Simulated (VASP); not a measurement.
# VS2 in VASP: further runs

The runs below take VS2 through relaxation of the atoms, with PBE, PBE+D4.

Everything below comes from runs of VASP 6.6.1. Logs are shortened: lines on timing, memory, paths and dates and some standing lists are left out, and cuts for length are marked.

**1. The cell of the first run**

The cell holds a slab with vacuum, 6 atoms: a = 3.269 Å, b = 3.269 Å, c = 23.987 Å, α = 90.00°, β = 90.00°, γ = 120.00°.

**2. Relaxation of the atoms, PBE, collinear spin, ferromagnetic start (the (0 0 1) slab of VS2, cut from the database cell, not relaxed)**

Input file INCAR:

```
  ALGO = Normal
  DIPOL = 0.5 0.5 0.500
  EDIFF = 1E-7
  EDIFFG = -0.01
  ENCUT = 520
  GGA = PE
  IBRION = 2
  IDIPOL = 3
  ISIF = 2
  ISMEAR = 0
  ISPIN = 2
  LASPH = True
  LCHARG = False
  LDIPOL = True
  LMAXMIX = 4
  LORBIT = 11
  LREAL = False
  LWAVE = False
  MAGMOM = 0 0 0 0 2 2
  NELM = 120
  NSW = 60
  PREC = Accurate
  SIGMA = 0.05
```

Input file KPOINTS:

```
k-points
0
Gamma
  9 9 1
```

Input file POSCAR:

```
VS2
1.0
    3.2685498831      0.0000000000      0.0000000000
   -1.6342749416      2.8306472324      0.0000000000
    0.0000000000      0.0000000000     23.9874843585
S V
4 2
Selective dynamics
Direct
    0.0000000000      0.0000000000      0.3126630491  F F F
    0.3333333333      0.6666666667      0.4313141839  F F F
    0.6666666667      0.3333333333      0.5686858161  T T T
    0.0000000000      0.0000000000      0.6873369509  T T T
    0.6666666667      0.3333333333      0.3719886165  F F F
    0.3333333334      0.6666666667      0.6280113835  T T T
```

Potentials or basis: VASP PAW PBE potentials, release 64 (S, V_sv).

The run is started by

```bash
> cat potpaw_PBE.64/S/POTCAR potpaw_PBE.64/V_sv/POTCAR > POTCAR
> mpirun -np 1 vasp_std > vasp.out
```

OUTCAR:

```text
EDIFF = 1E-7
   EDIFFG = -0.01
   ENCUT = 520
   GGA = PE
   IBRION = 2
   ISIF = 2
   ISMEAR = 0
   ISPIN = 2
   LASPH = True
   LORBIT = 11
   LREAL = False
   NELM = 120
   NSW = 60
   PREC = Accurate

 ion  position               nearest neighbor table
   1  0.000  0.000  0.313-   5 2.36   5 2.36   5 2.36
   2  0.333  0.667  0.431-   5 2.36   5 2.36   5 2.36
   3  0.667  0.333  0.569-   6 2.36   6 2.36   6 2.36
   4  0.000  0.000  0.687-   6 2.36   6 2.36   6 2.36
   5  0.667  0.333  0.372-   2 2.36   1 2.36   2 2.36   1 2.36   1 2.36   2 2.36
   6  0.333  0.667  0.628-   4 2.36   3 2.36   3 2.36   4 2.36   3 2.36   4 2.36

  LATTYP: Found a hexagonal cell.
 ALAT       =     3.2685498831
 C/A-ratio  =     7.3388766323

  Lattice vectors:

 A1 = (   3.2685498831,   0.0000000000,   0.0000000000)
 A2 = (  -1.6342749416,   2.8306472324,   0.0000000000)
 A3 = (   0.0000000000,   0.0000000000,  23.9874843585)

Analysis of symmetry for initial positions (statically):
=====================================================================
 Subroutine PRICEL returns:
 Original cell was already a primitive cell.

 Routine SETGRP: Setting up the symmetry group for a
 hexagonal supercell.

 Subroutine GETGRP returns: Found 12 space group operations
 (whereof 12 operations were pure point group operations)
 out of a pool of 24 trial point group operations.

The static configuration has the point symmetry D_3d.

Analysis of symmetry for dynamics (positions and initial velocities):
=====================================================================
 Subroutine PRICEL returns:
 Original cell was already a primitive cell.

 Routine SETGRP: Setting up the symmetry group for a
 hexagonal supercell.

 Subroutine GETGRP returns: Found 12 space group operations
 (whereof 12 operations were pure point group operations)
 out of a pool of 24 trial point group operations.

The dynamic configuration has the point symmetry D_3d.

Analysis of constrained symmetry for selective dynamics:
=====================================================================
 Subroutine PRICEL returns:
 Original cell was already a primitive cell.

 Routine SETGRP: Setting up the symmetry group for a
 hexagonal supercell.

 Subroutine GETGRP returns: Found  6 space group operations
 (whereof  6 operations were pure point group operations)
 out of a pool of 24 trial point group operations.

The constrained configuration has the point symmetry C_3v.

Analysis of structural, dynamic, and magnetic symmetry:
=====================================================================
 Subroutine PRICEL returns:
 Original cell was already a primitive cell.

 Routine SETGRP: Setting up the symmetry group for a
 hexagonal supercell.

 Subroutine GETGRP returns: Found  6 space group operations
 (whereof  6 operations were pure point group operations)
 out of a pool of 24 trial point group operations.

The overall configuration has the point symmetry C_3v.

 Subroutine INISYM returns: Found  6 space group operations
 (whereof  6 operations are pure point group operations),
 and found     1 'primitive' translations

----------------------------------------------------------------------------------------

                                     Primitive cell

  volume of cell :     221.9349

  direct lattice vectors                    reciprocal lattice vectors
     3.268549883  0.000000000  0.000000000     0.305946073  0.176638047  0.000000000
    -1.634274942  2.830647232  0.000000000     0.000000000  0.353276095  0.000000000
     0.000000000  0.000000000 23.987484359     0.000000000  0.000000000  0.041688407

  length of vectors
     3.268549883  3.268549883 23.987484359     0.353276095  0.353276095  0.041688407

  position of ions in fractional coordinates (direct lattice)
     0.000000000  0.000000000  0.312663049
     0.333333333  0.666666667  0.431314184
     0.666666667  0.333333333  0.568685816
[... 81 lines left out ...]
   PSTRESS=    0.0 pullay stress
   NELECT =      50.0000    total number of electrons
   NUPDOWN=      -1.0000    fix difference up-down
   EMIN   =  10.00;   EMAX   =-10.00  energy-range for DOS
   EFERMI =   0.00;   METHOD = LEGACY
   ISMEAR =     0;   SIGMA  =   0.05  broadening in eV -4-tet -1-fermi 0-gaus
   EFERMI_NEDOS =   21; number of points for ismear=-14 and -15
   IALGO  =     38    algorithm
   IMIX   =      4    mixing-type and parameters
     AMIX     =   0.40;   BMIX     =  1.00
     AMIX_MAG =   1.60;   BMIX_MAG =  1.00
  volume/ion in A,a.u.               =      36.99       249.62
  Fermi-wavevector in a.u.,A,eV,Ry     =   0.996146  1.882443 13.501153  0.992307
  Thomas-Fermi vector in A             =   2.128214
   LORBIT       =     11    0 simple, 1 ext, 2 COOP (PROOUT), +10 PAW based schemes
   GGA     = PE    functional components
   LHFCALC =     F    Hartree Fock is set to
   AEXX    =    0.0000 exact exchange contribution
   IVDW    =     0    specifies the selected vdW correction
   LEPSILON=     F    determine dielectric tensor
   LRPA    =     F    only Hartree local field effects (RPA)
 conjugate gradient relaxation of ions
 spin polarized calculation
 Gauss-broadening in eV      SIGMA  =   0.05
  energy-cutoff  :      520.00
  volume of cell :      221.93
 maximum number of plane-waves:      6048
   NGX = 13   NGY = 13   NGZ = 89

--------------------------------------- Ionic step        1  -------------------------------------------

 number of electron      49.9999981 magnetization       1.4809963

 Free energy of the ion-electron system (eV)
  ---------------------------------------------------
  ext. energy  EPLUGINS =         0.00000000
  ---------------------------------------------------
  free energy    TOTEN  =       -39.59252905 eV

  energy without entropy =      -39.58803053  energy(sigma->0) =      -39.59027979

------------------------ aborting loop because EDIFF is reached ----------------------------------------

  FORCE on cell =-STRESS in cart. coord.  units (eV):
  Direction    XX          YY          ZZ          XY          YZ          ZX
  --------------------------------------------------------------------------------------
  -------------------------------------------------------------------------------------
  Total       -1.7556335     -1.7556335      1.2943854      0.0000000      0.0000000      0.0000000
  in kB      -12.6741506    -12.6741506      9.3443393      0.0000000      0.0000000      0.0000000
  external PRESSURE =      -5.3346540 kB  Pullay stress =       0.0000000 kB
[... 101 lines left out ...]
  FREE ENERGIE OF THE ION-ELECTRON SYSTEM (eV)
  ---------------------------------------------------
  free  energy   TOTEN  =       -39.5948483434 eV

  energy  without entropy=      -39.5903447542  energy(sigma->0) =      -39.59259655

 vacuum level on the upper side and lower side of the slab       (xc-potential included)         0.023         0.018

[... ionic steps 4 to 23 ...]

--------------------------------------- Ionic step       24  -------------------------------------------

 number of electron      49.9999980 magnetization       1.4939079

------------------------ aborting loop because EDIFF is reached ----------------------------------------
[... 69 lines left out ...]
  FREE ENERGIE OF THE ION-ELECTRON SYSTEM (eV)
  ---------------------------------------------------
  free  energy   TOTEN  =       -39.6065182950 eV

  energy  without entropy=      -39.6020895482  energy(sigma->0) =      -39.60430392

 dipolmoment           0.000000      0.000000      0.000009 electrons x Angstroem

--------------------------------------- Ionic step       26  -------------------------------------------

 number of electron      49.9999982 magnetization       1.4940904

 dipolmoment           0.000000      0.000000     -0.000052 electrons x Angstroem

 Free energy of the ion-electron system (eV)
  ---------------------------------------------------
  ext. energy  EPLUGINS =         0.00000000
  ---------------------------------------------------
  free energy    TOTEN  =       -39.60652747 eV

  energy without entropy =      -39.60209853  energy(sigma->0) =      -39.60431300

 E-fermi :   0.0801     XC(G=0):  -5.5679

 val. band max:       -0.0246458202   @ k =   0.2222   0.2222   0.0000
 cond. band min:       0.0917956094   @ k =   0.3333   0.2222   0.0000
 fundamental gap:      0.1164414296
 Fermi energy:         0.0800747372

 spin component 1

 k-point     1 :       0.0000    0.0000    0.0000
  band No.  band energies     occupation
      1     -65.2582      1.00000
      2     -65.2486      1.00000
      3     -39.0771      1.00000
      4     -39.0771      1.00000
      5     -39.0705      1.00000
      6     -39.0705      1.00000
[... 409 lines left out ...]
     31       2.4327      0.00000
     32       2.4871      0.00000
 Fermi energy:         0.0800747372

 spin component 2

 k-point     1 :       0.0000    0.0000    0.0000
  band No.  band energies     occupation
      1     -64.4822      1.00000
      2     -64.4790      1.00000
      3     -38.3402      1.00000
      4     -38.3402      1.00000
      5     -38.3396      1.00000
      6     -38.3396      1.00000
[... 409 lines left out ...]
     31       2.7292      0.00000
     32       2.7914      0.00000

------------------------ aborting loop because EDIFF is reached ----------------------------------------

 vacuum level on the upper side and lower side of the slab       (xc-potential included)        -0.043        -0.039

  FORCE on cell =-STRESS in cart. coord.  units (eV):
  Direction    XX          YY          ZZ          XY          YZ          ZX
  --------------------------------------------------------------------------------------
  -------------------------------------------------------------------------------------
  Total       -2.0349436     -2.0349436      0.5204299      0.0000000      0.0000000     -0.0000000
  in kB      -14.6905277    -14.6905277      3.7570522      0.0000000      0.0000000     -0.0000000
  external PRESSURE =      -8.5413344 kB  Pullay stress =       0.0000000 kB
[... 21 lines left out ...]
  FREE ENERGIE OF THE ION-ELECTRON SYSTEM (eV)
  ---------------------------------------------------
  free  energy   TOTEN  =       -39.6065274703 eV

  energy  without entropy=      -39.6020985320  energy(sigma->0) =      -39.60431300

 reached required accuracy - stopping structural energy minimisation

 vacuum level on the upper side and lower side of the slab         5.530         5.533

 total charge

# of ion       s       p       d       tot
------------------------------------------
    1        1.364   2.337   0.000   3.701
    2        1.364   2.337   0.000   3.700
    3        1.364   2.331   0.000   3.695
    4        1.364   2.331   0.000   3.695
    5        2.255   6.245   2.992  11.491
    6        2.252   6.240   2.982  11.473
--------------------------------------------------
tot          9.962  21.820   5.973  37.755

 magnetization (x)

# of ion       s       p       d       tot
------------------------------------------
    1       -0.001  -0.043   0.000  -0.044
    2       -0.001  -0.043   0.000  -0.044
    3       -0.001  -0.044   0.000  -0.045
    4       -0.001  -0.044   0.000  -0.045
    5        0.012   0.007   0.743   0.762
    6        0.012   0.007   0.749   0.768
--------------------------------------------------
tot          0.020  -0.161   1.492   1.351
```

Wall time 47 min (1 thread of AMD EPYC 9R45 (Zen 5), shared host); peak memory 0.44 GiB.

What came out:

```
Free energy                                           : -39.6065 eV
Energy gained by relaxing                             : 2.3 meV/atom
Ionic steps                                           : 26
Band gap on the k mesh                                : none (metal or under the smearing width)
Net moment                                            : 1.49 μB per cell
Site moments                                          : S -0.04; V +0.76, +0.77 μB
Valence electrons inside the program's atomic spheres : S 3.70, 3.69; V 11.49, 11.47
```

The path:
```tsv
step	energy change (eV)	largest force (eV/Å)	pressure (GPa)
1	0.0000	0.2154	-0.53
2	-0.0021	0.2148	-0.69
3	-0.0023	0.2145	-0.76
4	-0.0023	0.2144	-0.75
5	-0.0024	0.2146	-0.76
6	-0.0024	0.2146	-0.77
7	-0.0025	0.2146	-0.77
8	-0.0027	0.2145	-0.77
9	-0.0032	0.2142	-0.78
10	-0.0041	0.2135	-0.81
11	-0.0056	0.2127	-0.85
12	-0.0076	0.2108	-0.93
13	-0.0084	0.2234	-1.09
14	-0.0085	0.2222	-1.09
15	-0.0087	0.2182	-1.09
16	-0.0090	0.2102	-1.08
17	-0.0096	0.2071	-1.06
18	-0.0107	0.2071	-1.03
19	-0.0124	0.2067	-0.96
20	-0.0139	0.2061	-0.83
21	-0.0139	0.2061	-0.82
22	-0.0139	0.2061	-0.82
23	-0.0140	0.2060	-0.82
24	-0.0140	0.2060	-0.83
25	-0.0140	0.2061	-0.85
26	-0.0140	0.2061	-0.85
```

Final structure:
```cif
data_structure
_symmetry_space_group_name_H-M 'P 1'
_symmetry_Int_Tables_number 1
_cell_length_a 3.2685
_cell_length_b 3.2685
_cell_length_c 23.9875
_cell_angle_alpha 90.000
_cell_angle_beta 90.000
_cell_angle_gamma 120.000
_cell_volume 221.93
loop_
_atom_site_label
_atom_site_type_symbol
_atom_site_fract_x
_atom_site_fract_y
_atom_site_fract_z
_atom_site_occupancy
S1 S 0.00000 0.00000 0.31266 1
S2 S 0.33333 0.66667 0.43131 1
S3 S 0.66667 0.33333 0.59055 1
S4 S 0.00000 0.00000 0.71045 1
V1 V 0.66667 0.33333 0.37199 1
V2 V 0.33333 0.66667 0.65047 1
```

Levels at points of the mesh, in eV from the Fermi level:
Spin up:
```tsv
k point	band 23	band 24	band 25	band 26	band 27	band 28	band 29	band 30
(0.00, 0.00, 0.00)	-0.65	-0.65	-0.16	0.03	0.12	0.12	0.14	0.14
```
Spin down:
```
           k point  band 21  band 22  band 23  band 24  band 25  band 26  band 27  band 28
(0.00, 0.00, 0.00)     0.04     0.04     0.06     0.06     0.13     0.13     0.15     0.15
```

Caveat: without dispersion, layers of such crystals drift apart on relaxing, which shifts levels and gaps; volumes and pressures include the vacuum.

(Part 1 of 2 ends here.)
